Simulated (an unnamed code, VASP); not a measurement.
## Cross-check of ZnS between VASP and the unnamed code

Wanted: the spread between two codes on one cell, functional and k mesh. The cell is taken from a series of runs on this material, whose earlier steps may have relaxed, scaled, displaced or heated it; both programs get it as it stands.

Main program and level: unnamed code; plane waves, with VASP 6.6.1 beside it; LDA.

## (1) Set-up

It takes space group Imm2 (No. 44, orthorhombic). Conventional cell: a = 3.748 Å, b = 3.858 Å, c = 5.195 Å, α = 90.00°, β = 90.00°, γ = 90.00°. Nearest to S lie 4 Zn at 2.30 to 2.31 Å. Nearest to Zn lie 4 S at 2.30 to 2.31 Å. Farther neighbours and most contacts between anions are not listed.

## (2) the unnamed code: zone-centre phonons, LDA, pair 1

The unnamed code runs on its PAW soft_1 files.

Second derivatives magnify differences that forces hide, and they need a tight electronic threshold.

Contents of input.yaml:

```yaml
crystal:
  lattice:
    - [0.0386132092, 2.6891952978, 2.597443522]
    - [2.6891952978, 0.0386132092, 2.597443522]
    - [2.7278085069, 2.7278085069, -1.0e-10]
  atoms:
    - { symbol: S, position: [-0.0026814881, -0.0026814881, 0.0026814881] }
    - { symbol: Zn, position: [0.7526814881, 0.7526814881, 0.7473185119] }
kpoints:
  mp_grid: { grid: [12, 12, 12] }
hamiltonian:
  xc: lda
  pseudopotentials: { kind: paw, paw: { folder: soft_1 }, xc_functional: pbe }
scf:
  occupations: { method: fixed }
output:
  eigenvalues: true
phonons:
  method: dfpt
```

Command:

```sh
> dft run input.yaml --threads 4 --pin off --max-ram 10240MiB --backend cpu --events-out ev --progress --plain --runs-dir out
```

Numbers of over 12 decimals in the logs are rounded to 6 here.

The program printed:

```text
zone centre: on kpoints.mp_grid the ground state, and the responses unless they are solved on pairs of k-points, stand on 476 of the mesh's 1728 k-points, reduced under 2 symmetry operations, with k and −k counted as one. Each operation leaves every solved displacement unchanged or reverses it
Engine: dft, aarch64-unknown-linux-gnu
Pseudopotentials: kind: paw
Pseudopotential: S, paw, valence charge 6, recommended cutoff 420 eV (normal), soft_1/S.paw
Pseudopotential: Zn, paw, valence charge 12, recommended cutoff 420 eV (normal), soft_1/Zn.paw
Functional definition: SPW92
  exchange = slater_x
  correlation = pw_c
Crystal: 2 atoms, lattice volume = 37.560 Å³
Basis set: ecut = 420 eV, 729 PW (Γ), exchange–correlation on 54×54×54 points (8 copies of the dense FFT grid, shifted against one another)
Bands: 13, of which v1, the nominal top of the filled ones, is band 9 counted from 1 (8 counted from 0)
Symmetry: 4 space group operations
k-points: 476 of 1728 (irreducible under 2 space group operations, time reversal used)
Non-local potential: S, projectors of the file, l = 0: 2, l = 1: 2, l = 2: 1
Non-local potential: Zn, projectors of the file, l = 0: 2, l = 1: 2, l = 2: 3, l = 3: 1
PAW form: soft (Blöchl's): semilocal exchange-correlation on the pseudo side does not see the compensation charge
PAW frozen core: S, regenerated for the run's functional, and the local potential with it (the file was generated under x = pbe(κ = 0.804, μ = 0.219515), c = pbe(β = 0.066725))
PAW frozen core: Zn, regenerated for the run's functional, and the local potential with it (the file was generated under x = pbe(κ = 0.804, μ = 0.219515), c = pbe(β = 0.066725))
PAW one-centre angular grid: S, 110 points (default); XC on 64 Gauss nodes
PAW one-centre angular grid: Zn, 590 points (default); XC on 64 Gauss nodes
Initial density: superposition of atomic densities (chi_scale 0.1, normalization cell, long waves kept (reshape's long-wave potential 0.00 eV rms))
Initial wavefunctions: pseudopotential atomic-orbital guess
Functional: x = slater, c = lda
SCF iter   1: F=—  HF=-4117.536099 eV  |F-HF|=—  |Δ(HF+E_count)|=         —  Δρ=3.82e-2  dr2=3.39e-1  ethr=3.10e-3  ⟨swp⟩=5.1  Hψ=37096  notcnv=0  defer=931
preconditioner: auto → none  [insulator: Δε(μ)=2.238 eV  Ē_g=12.732 eV  n_scr=12 (ndim 8)  ℏωp=25.7 eV  f_vac=0.000  ε∞_Penn≈5.1]
SCF iter   2: F=—  HF=-4117.448669 eV  |F-HF|=—  |Δ(HF+E_count)|=   8.74e-2  Δρ=1.45e-2  dr2=4.11e-2  ethr=1.88e-3  ⟨swp⟩=2.1  Hψ=14526  notcnv=0  defer=935
SCF iter   3: F=—  HF=-4117.437202 eV  |F-HF|=—  |Δ(HF+E_count)|=   1.15e-2  Δρ=9.71e-3  dr2=1.73e-2  ethr=2.28e-4  ⟨swp⟩=2.0  Hψ=10952  notcnv=0  defer=948
SCF iter   4: F=—  HF=-4117.432541 eV  |F-HF|=—  |Δ(HF+E_count)|=   4.66e-3  Δρ=2.30e-3  dr2=1.31e-3  ethr=9.61e-5  ⟨swp⟩=2.0  Hψ=14754  notcnv=0  defer=952
SCF iter   5: F=—  HF=-4117.432374 eV  |F-HF|=—  |Δ(HF+E_count)|=   1.67e-4  Δρ=6.19e-4  dr2=8.13e-5  ethr=7.27e-6  ⟨swp⟩=2.1  Hψ=10482  notcnv=0  defer=952
SCF iter   6: F=—  HF=-4117.432388 eV  |F-HF|=—  |Δ(HF+E_count)|=   1.40e-5  Δρ=1.27e-4  dr2=2.73e-6  ethr=4.52e-7  ⟨swp⟩=2.4  Hψ=10488  notcnv=0  defer=3
SCF iter   7: F=—  HF=-4117.432388 eV  |F-HF|=—  |Δ(HF+E_count)|=   2.02e-7  Δρ=8.93e-6  dr2=3.39e-8  ethr=1.52e-8  ⟨swp⟩=2.0  Hψ=9300  notcnv=0
SCF iter   8: F=—  HF=-4117.432387 eV  |F-HF|=—  |Δ(HF+E_count)|=   2.81e-7  Δρ=3.85e-6  dr2=2.86e-9  ethr=1.88e-10  ⟨swp⟩=2.2  Hψ=10582  notcnv=0
SCF iter   9: F=-4117.432387 eV  HF=-4117.432387 eV  |F-HF|=2.73e-12  |Δ(HF+E_count)|=   1.42e-9  Δρ=1.90e-7  dr2=5.53e-12  ethr=1.00e-12  ⟨swp⟩=7.5  Hψ=48434  notcnv=0
SCF 1 converged in 9 iterations: F = -4117.432387 eV  dr2 = 5.53e-12
  greatest PAW one-centre occupation: 0.983 electrons in one spin orbital (limit 2), on the Zn atom at site 1 (counted from 0), in its partial waves of l = 2
DFPT response loops at Γ: preconditioner auto → none (the input reference at scf.mixing.eps_inf says where Resta's filter doesn't serve); β = 0.50; Broyden in place of MSR1
SCF converged after 9 iterations
Free energy (F): -4117.432387 eV
Harris-Foulkes:  -4117.432387 eV  (|F-HF|=2.73e-12)
Internal energy: -4117.432387 eV  (E = F + TS)
E sigma→0 (E₀):  -4117.432387 eV
Fermi energy:    6.218394 eV
--- Per-component energies (eV) ---
  E_band       = 6.572995
  E_kinetic    = 255.432312
  E_local      = -2239.741184  (includes V_loc(G=0)·N_el)
  E_nonlocal   = 857.503977
  E_hartree    = 850.616422
  E_xc         = -166.649786
  E_vxc        = -135.478038  (∫ρ·V_xc dr)
  E_paw        = -2401.948172  (= ΣΔE_a)
  E_vpaw       = -432.376715  (= ΣTr[D̂ρ^β])
  E_aug_tail   = -0.000256  (compensation charges beyond the density's cutoff)
  E_ewald      = -1274.356042
  E_core_change = 1.710341  (= ΣΔE_core)
  E_smearing   = -0.000000  (= −TS)
  E_closure    = -0.000000  (closes the sum)
  Σ components = -4117.432387   (vs F -4117.432387, Δ=0.00e0)
--- Band table (eV; the first three rows and the last of 476) ---
  k-point 0: bands = [... 5 lower, 0.0001, 6.0306, 6.1811, 6.2184, 8.1989, 12.1521, 12.3554, 12.5260]
  k-point 1: bands = [... 5 lower, -0.0017, 5.4418, 6.0975, 6.1030, 8.7029, 12.1505, 12.4396, 12.6414]
  k-point 2: bands = [... 5 lower, -0.0053, 4.2759, 5.9018, 5.9145, 9.3707, 12.2450, 12.7834, 12.8884]
  k-point 475: bands = [... 5 lower, 0.2756, 1.4242, 3.4336, 3.7491, 9.0237, 9.8662, 17.4477, 18.1492]
--- Phonons (Γ-DFPT): 4 representative perturbations + reference, on 476 of 1728 k-points (Σ response iterations 12) ---
  k mesh reduced under 2 symmetry operations, with k and −k counted as one. Each operation leaves every solved displacement unchanged or reverses it
  ASR residual: 4.104e-5 → 0.000e0 eV/Å²; symmetrization residual: 3.178e-6 eV/Å²
  ASR residual per site (eV/Å²): 2.04e-5 4.10e-5
  Γ frequencies (cm⁻¹): 0.00 0.00 0.00 281.74 281.81 289.74
  non-analytic LO–TO correction: not included (Born effective charges unavailable; polar crystals: no LO–TO splitting at Γ)
```

Elapsed: 31 s, on 4 threads of Arm Neoverse V1, shared host; peak memory 0.94 GiB.

## (3) VASP: zone-centre phonons, LDA, pair 1

The same cell, functional (in two slightly different forms) and mesh now go to VASP, with its own data sets.

Lines of VASP's logs that name or quote its potential files are left out.

Contents of INCAR:

```
SYSTEM = ZnS
PREC = Accurate
ENCUT = 500
EDIFF = 1E-08
NELM = 120
ISMEAR = 0
SIGMA = 0.01
LREAL = .FALSE.
ALGO = Normal
GGA = CA
NBANDS = 15
LORBIT = 11
LWAVE = .FALSE.
LCHARG = .FALSE.
ISIF = 2
IBRION = 8
LASPH = .TRUE.
GGA_COMPAT = .FALSE.
EFERMI = MIDGAP
KPAR = 2
```

Contents of POSCAR:

```
ZnS
1.0
    0.0386132092      2.6891952978      2.5974435220
    2.6891952978      0.0386132092      2.5974435220
    2.7278085069      2.7278085069     -0.0000000001
S Zn
1 1
Direct
    0.9973185119      0.9973185119      0.0026814881
    0.7526814881      0.7526814881      0.7473185119
```

Contents of KPOINTS:

```
Automatic mesh
0
Gamma
12 12 12
0 0 0
```

PAW data sets: S and Zn (LDA family, release 64).

Command:

```sh
> mpirun -np 2 vasp_std
```

The program printed:

```text
[banner, memory and clock lines left out]
running    2 mpi-ranks, on    1 nodes
 distrk:  each k-point on    1 cores,    2 groups
 distr:  one band on    1 cores,    1 groups

 POSCAR found type information on POSCAR S Zn
 POSCAR found :  2 types and       2 ions
 LDA part: xc-table for (Slater(with rela. corr.)+CA(PZ))
 , standard interpolation
 POSCAR, INCAR and KPOINTS ok, starting setup
 FFT: planning ... GRIDC
 FFT: planning ... GRID_SOFT
 FFT: planning ... GRID
 WAVECAR not read
 entering main loop
       N       E                     dE             d eps       ncg     rms          rms(c)
DAV:   1     0.802966842944E+02    0.80297E+02   -0.84840E+03  8400   0.140E+03
DAV:   2    -0.337125235819E+01   -0.83668E+02   -0.78539E+02  9380   0.266E+02
DAV:   3    -0.858075873133E+01   -0.52095E+01   -0.51830E+01 10542   0.635E+01
DAV:   4    -0.863465066805E+01   -0.53892E-01   -0.53874E-01 10122   0.673E+00
DAV:   5    -0.863525920044E+01   -0.60853E-03   -0.60852E-03 10780   0.692E-01    0.749E+00
DAV:   6    -0.823383259202E+01    0.40143E+00   -0.80413E-01 12710   0.336E+01    0.576E+00
DAV:   7    -0.820491188753E+01    0.28921E-01   -0.25143E-01 10199   0.531E+00    0.274E+00
DAV:   8    -0.819882707435E+01    0.60848E-02   -0.56329E-03 12774   0.126E+00    0.627E-01
DAV:   9    -0.819828602293E+01    0.54105E-03   -0.11774E-03  9702   0.266E-01    0.820E-02
DAV:  10    -0.819830128383E+01   -0.15261E-04   -0.84084E-05 10661   0.848E-02    0.187E-02
DAV:  11    -0.819829826327E+01    0.30206E-05   -0.96027E-06 13104   0.658E-02    0.402E-03
DAV:  12    -0.819829836470E+01   -0.10144E-06   -0.12277E-06 10115   0.106E-02    0.148E-03
DAV:  13    -0.819829836426E+01    0.44088E-09   -0.53960E-08 10724   0.177E-03
   1 F= -.81982984E+01 E0= -.81982984E+01  d E =0.000000E+00
 Linear response reoptimize wavefunctions to high precision
DAV:   1    -0.819829836459E+01   -0.33060E-09   -0.38203E-09 10156   0.617E-04
DAV:   2    -0.819829836465E+01   -0.55252E-10   -0.46007E-10  5705   0.186E-04
 Linear response DOF=           4
 Linear response progress:
  Degree of freedom:   1/  4
       N       E                     dE             d eps       ncg     rms          rms(c)
RMM:   1    -0.105542921658E+00   -0.10554E+00    0.50937E-02 65717   0.229E+00
RMM:   2    -0.103083659891E+00    0.24593E-02   -0.49661E-03 41469   0.680E-01    0.174E-01
RMM:   3    -0.103468091030E+00   -0.38443E-03   -0.34541E-04 45556   0.151E-01    0.863E-02
RMM:   4    -0.103859797097E+00   -0.39171E-03   -0.55984E-05 46150   0.547E-02    0.167E-02
RMM:   5    -0.103872016272E+00   -0.12219E-04   -0.36539E-06 48248   0.135E-02    0.941E-03
RMM:   6    -0.103856864237E+00    0.15152E-04   -0.27889E-07 47442   0.405E-03    0.464E-03
RMM:   7    -0.103859951365E+00   -0.30871E-05   -0.91172E-08 47090   0.134E-03    0.669E-04
RMM:   8    -0.103860298441E+00   -0.34708E-06    0.45914E-09 50218   0.305E-04    0.131E-04
RMM:   9    -0.103859756450E+00    0.54199E-06   -0.10669E-10 49371   0.101E-04    0.416E-05
RMM:  10    -0.103859923144E+00   -0.16669E-06   -0.16358E-09 49190   0.409E-05    0.846E-06
RMM:  11    -0.103859940024E+00   -0.16879E-07   -0.10668E-10 49062   0.181E-05    0.594E-06
RMM:  12    -0.103859925191E+00    0.14833E-07    0.17582E-09 42329   0.737E-06    0.527E-07
RMM:  13    -0.103859928071E+00   -0.28799E-08   -0.28871E-09 28426   0.418E-06    0.146E-07
 first order change of Fermi-energy   0.10273E-03
 force on displaced ion       1 direction 1 :  -6.532   0.186   0.001
 Linear response progress:
  Degree of freedom:   2/  4
       N       E                     dE             d eps       ncg     rms          rms(c)
RMM:   1    -0.105080144207E+00   -0.10508E+00    0.49821E-02 20859   0.227E+00
RMM:   2    -0.102885809103E+00    0.21943E-02   -0.48823E-03 13550   0.666E-01    0.168E-01
RMM:   3    -0.103249049612E+00   -0.36324E-03   -0.33371E-04 14656   0.146E-01    0.842E-02
RMM:   4    -0.103625431687E+00   -0.37638E-03   -0.46483E-05 14789   0.522E-02    0.162E-02
RMM:   5    -0.103641859751E+00   -0.16428E-04   -0.25616E-06 15402   0.127E-02    0.920E-03
RMM:   6    -0.103627115355E+00    0.14744E-04   -0.22178E-07 15106   0.378E-03    0.431E-03
RMM:   7    -0.103629518759E+00   -0.24034E-05   -0.89834E-08 14941   0.125E-03    0.627E-04
RMM:   8    -0.103630091481E+00   -0.57272E-06   -0.69825E-09 15124   0.323E-04    0.129E-04
RMM:   9    -0.103629801049E+00    0.29043E-06   -0.26471E-10 15632   0.101E-04    0.475E-05
RMM:  10    -0.103629807283E+00   -0.62343E-08    0.93019E-10 15306   0.406E-05    0.115E-05
 first order change of Fermi-energy   0.54096E-01
 force on displaced ion       1 direction 3 :  -0.000  -0.000  -6.356
 Linear response progress:
  Degree of freedom:   3/  4
       N       E                     dE             d eps       ncg     rms          rms(c)
RMM:   1    -0.212700908742E+00   -0.21270E+00   -0.13776E-03 36686   0.216E+00
RMM:   2    -0.210634922641E+00    0.20660E-02   -0.30269E-03 41803   0.468E-01    0.122E-01
RMM:   3    -0.210418353748E+00    0.21657E-03   -0.67324E-05 49752   0.681E-02    0.715E-02
RMM:   4    -0.210142078934E+00    0.27627E-03   -0.12683E-05 49098   0.259E-02    0.411E-03
RMM:   5    -0.210139785803E+00    0.22931E-05   -0.27533E-07 51535   0.457E-03    0.137E-03
RMM:   6    -0.210144193099E+00   -0.44073E-05   -0.40659E-08 51290   0.145E-03    0.283E-04
RMM:   7    -0.210144640314E+00   -0.44722E-06   -0.82936E-09 52015   0.365E-04    0.126E-04
RMM:   8    -0.210144662068E+00   -0.21754E-07   -0.41587E-09 49993   0.154E-04    0.319E-05
RMM:   9    -0.210144462581E+00    0.19949E-06    0.23663E-10 51794   0.516E-05    0.123E-05
RMM:  10    -0.210144428905E+00    0.33676E-07    0.96085E-11 52814   0.183E-05    0.128E-06
RMM:  11    -0.210144433475E+00   -0.45705E-08    0.78909E-11 44463   0.775E-06    0.472E-07
 first order change of Fermi-energy  -0.17607E-04
 force on displaced ion       2 direction 1 :  -6.513   0.177   0.000
 Linear response progress:
  Degree of freedom:   4/  4
       N       E                     dE             d eps       ncg     rms          rms(c)
RMM:   1    -0.212311053248E+00   -0.21231E+00    0.10980E-03 11859   0.216E+00
RMM:   2    -0.210448848476E+00    0.18622E-02   -0.28243E-03 13388   0.452E-01    0.118E-01
RMM:   3    -0.210228962694E+00    0.21989E-03   -0.64627E-05 15871   0.663E-02    0.696E-02
RMM:   4    -0.209948638649E+00    0.28032E-03   -0.12690E-05 15575   0.265E-02    0.359E-03
RMM:   5    -0.209948469720E+00    0.16893E-06   -0.35640E-07 16474   0.465E-03    0.143E-03
RMM:   6    -0.209953248055E+00   -0.47783E-05   -0.58285E-08 16342   0.144E-03    0.301E-04
RMM:   7    -0.209953883734E+00   -0.63568E-06   -0.13649E-08 16577   0.356E-04    0.128E-04
RMM:   8    -0.209953643618E+00    0.24012E-06   -0.42622E-09 15404   0.155E-04    0.241E-05
RMM:   9    -0.209953515771E+00    0.12785E-06   -0.14115E-09 16578   0.525E-05    0.116E-05
RMM:  10    -0.209953480796E+00    0.34975E-07   -0.21789E-10 16112   0.212E-05    0.186E-06
RMM:  11    -0.209953479726E+00    0.10693E-08   -0.23626E-10 15475   0.814E-06    0.579E-07
 first order change of Fermi-energy  -0.53456E-01
 force on displaced ion       2 direction 3 :  -0.000  -0.000  -6.389
 Linear response finished
```

From OUTCAR (step 3):

```text
ion  position               nearest neighbor table
   1  0.997  0.997  0.003-   2 2.30   2 2.30   2 2.31   2 2.31
   2  0.753  0.753  0.747-   1 2.30   1 2.30   1 2.31   1 2.31

  LATTYP: Found a body centered orthorhombic cell.
 ALAT       =     3.7484891379
 B/A-ratio  =     1.0291356448
 C/A-ratio  =     1.3858615706

 Subroutine GETGRP returns: Found  4 space group operations
 (whereof  4 operations were pure point group operations)

The static configuration has the point symmetry C_2v.

 Found    280 irreducible k-points:

   k-points           NKPTS =    280   k-points in BZ     NKDIM =    280   number of bands    NBANDS=     15

   dimension x,y,z NGX =    28 NGY =   28 NGZ =   28
   dimension x,y,z NGXF=    56 NGYF=   56 NGZF=   56

   ENCUT  =  500.0 eV  36.75 Ry    6.06 a.u.   6.82  6.82  7.03*2*pi/ulx,y,z

   NELECT =      18.0000    total number of electrons

 k-points in reciprocal lattice and weights: Automatic mesh
   0.00000000  0.00000000  0.00000000       0.001
   0.08333333 -0.00000000 -0.00000000       0.002
   0.16666667 -0.00000000 -0.00000000       0.002
   0.25000000  0.00000000  0.00000000       0.002
   0.33333333  0.00000000  0.00000000       0.002
   0.41666667  0.00000000 -0.00000000       0.002
   0.50000000  0.00000000  0.00000000       0.001
   0.08333333  0.08333333 -0.00000000       0.001
   0.16666667  0.08333333 -0.00000000       0.002
[...]
0.25000000  0.25000000  0.50000000       0.001
  -0.25000000  0.25000000  0.50000000       0.001

 average (electrostatic) potential at core
       1 -88.8373       2 -37.1252

  Total       -0.2862822     -0.2862822      0.0559071     -0.3451774      0.0000000      0.0000000
  in kB      -12.2116318    -12.2116318      2.3847704    -14.7238588      0.0000000      0.0000000
  external PRESSURE =      -7.3461644 kB  Pullay stress =       0.0000000 kB

  energy-cutoff  :      500.00
  volume of cell :       37.56
      direct lattice vectors                 reciprocal lattice vectors
     0.038613209  2.689195298  2.597443522    -0.188637810  0.188637810  0.192496967
     2.689195298  0.038613209  2.597443522     0.188637810 -0.188637810  0.192496967
     2.727808507  2.727808507 -0.000000000     0.183297324  0.183297324 -0.192496967

 POSITION                                       TOTAL-FORCE (eV/Angst)
 -----------------------------------------------------------------------------------
      2.72781      2.72781      5.18096        -0.000000     -0.000000     -0.001052
      4.09171      4.09171      3.91010         0.000000      0.000000      0.001052
 -----------------------------------------------------------------------------------
    total drift:                                0.000002      0.000002     -0.000491

 Eigenvectors and eigenvalues of the dynamical matrix
 ----------------------------------------------------

   1 f  =    8.729775 THz    54.850792 2PiTHz  291.193941 cm-1    36.103431 meV
             X         Y         Z           dx          dy          dz
      2.727809  2.727809  5.180957    -0.579619    0.579619    0.000000
      4.091713  4.091713  3.910095     0.405020   -0.405020   -0.000000

   2 f  =    8.504476 THz    53.435196 2PiTHz  283.678768 cm-1    35.171669 meV
             X         Y         Z           dx          dy          dz
      2.727809  2.727809  5.180957     0.000000    0.000000    0.818434
      4.091713  4.091713  3.910095    -0.000000   -0.000000   -0.574601

   3 f  =    8.488341 THz    53.333822 2PiTHz  283.140593 cm-1    35.104944 meV
             X         Y         Z           dx          dy          dz
      2.727809  2.727809  5.180957     0.579356    0.579356   -0.000000
      4.091713  4.091713  3.910095    -0.405396   -0.405396    0.000000

   4 f/i=    0.003056 THz     0.019204 2PiTHz    0.101949 cm-1     0.012640 meV
             X         Y         Z           dx          dy          dz
      2.727809  2.727809  5.180957    -0.405396   -0.405396    0.000000
      4.091713  4.091713  3.910095    -0.579356   -0.579356    0.000000

   5 f/i=    0.008806 THz     0.055330 2PiTHz    0.293738 cm-1     0.036419 meV
             X         Y         Z           dx          dy          dz
      2.727809  2.727809  5.180957     0.405020   -0.405020   -0.000000
      4.091713  4.091713  3.910095     0.579619   -0.579619   -0.000000

   6 f/i=    0.010276 THz     0.064564 2PiTHz    0.342761 cm-1     0.042497 meV
             X         Y         Z           dx          dy          dz
      2.727809  2.727809  5.180957    -0.000000    0.000000   -0.574601
      4.091713  4.091713  3.910095    -0.000000    0.000000   -0.818434

 ELASTIC MODULI CONTR FROM IONIC RELAXATION (kBar)
 Direction    XX          YY          ZZ          XY          YZ          ZX
 --------------------------------------------------------------------------------
 XX          -2.2663     -2.2663     -2.7598     23.5772      0.0000     -0.0000
 YY          -2.2663     -2.2663     -2.7598     23.5772     -0.0000      0.0000
 ZZ          -2.7598     -2.7598     -3.3608     28.7113      0.0000      0.0000
 XY          23.5772     23.5772     28.7113   -245.2794      0.0000     -0.0000
 YZ           0.0000     -0.0000      0.0000      0.0000   -259.1681     27.8137
 ZX          -0.0000      0.0000      0.0000     -0.0000     27.8137   -249.0238
 --------------------------------------------------------------------------------
```

The gap is read on the k-mesh alone, so it is an upper bound where the band edges lie off the mesh. Energies printed during the response cycles are not total energies of the cell.

## (4) Differences

Known differences besides the potentials themselves: the two LDA forms differ slightly; fixed occupations in the unnamed code, narrow Gaussian smearing in VASP; the cutoff is 420 eV in the unnamed code and 500 eV in VASP; VASP's log shows a relativistic correction to its local exchange, the unnamed code's none. Total energies have different zeros and are not compared.

Both answers:

| quantity | unnamed code | VASP | difference |
| --- | --- | --- | --- |
| optical mode 1 (cm⁻¹) | 281.7 | 283.1 | -0.49 % |
| optical mode 2 (cm⁻¹) | 281.8 | 283.7 | -0.66 % |
| optical mode 3 (cm⁻¹) | 289.7 | 291.2 | -0.50 % |

Modes are paired by rising frequency, not by their patterns, so a pair may set unlike modes beside each other; they are those without the splitting of longitudinal modes.

(Part 1 of 2 ends here.)

[Lines on the potential files, build, host, timing and source positions are cut from VASP's logs without a mark.]

[Logs are printed without paths, hosts, clocks, repeated set-up lines and the standing remarks that a program may print on its own settings, such as how far it seeks lower states.]

[Hosts, paths, dates, database ids (printed as entryN), source tags and the programs' standing remarks are cut or masked in the printed files.]

[VASP runs that did not converge can be left out without a line of their own.]
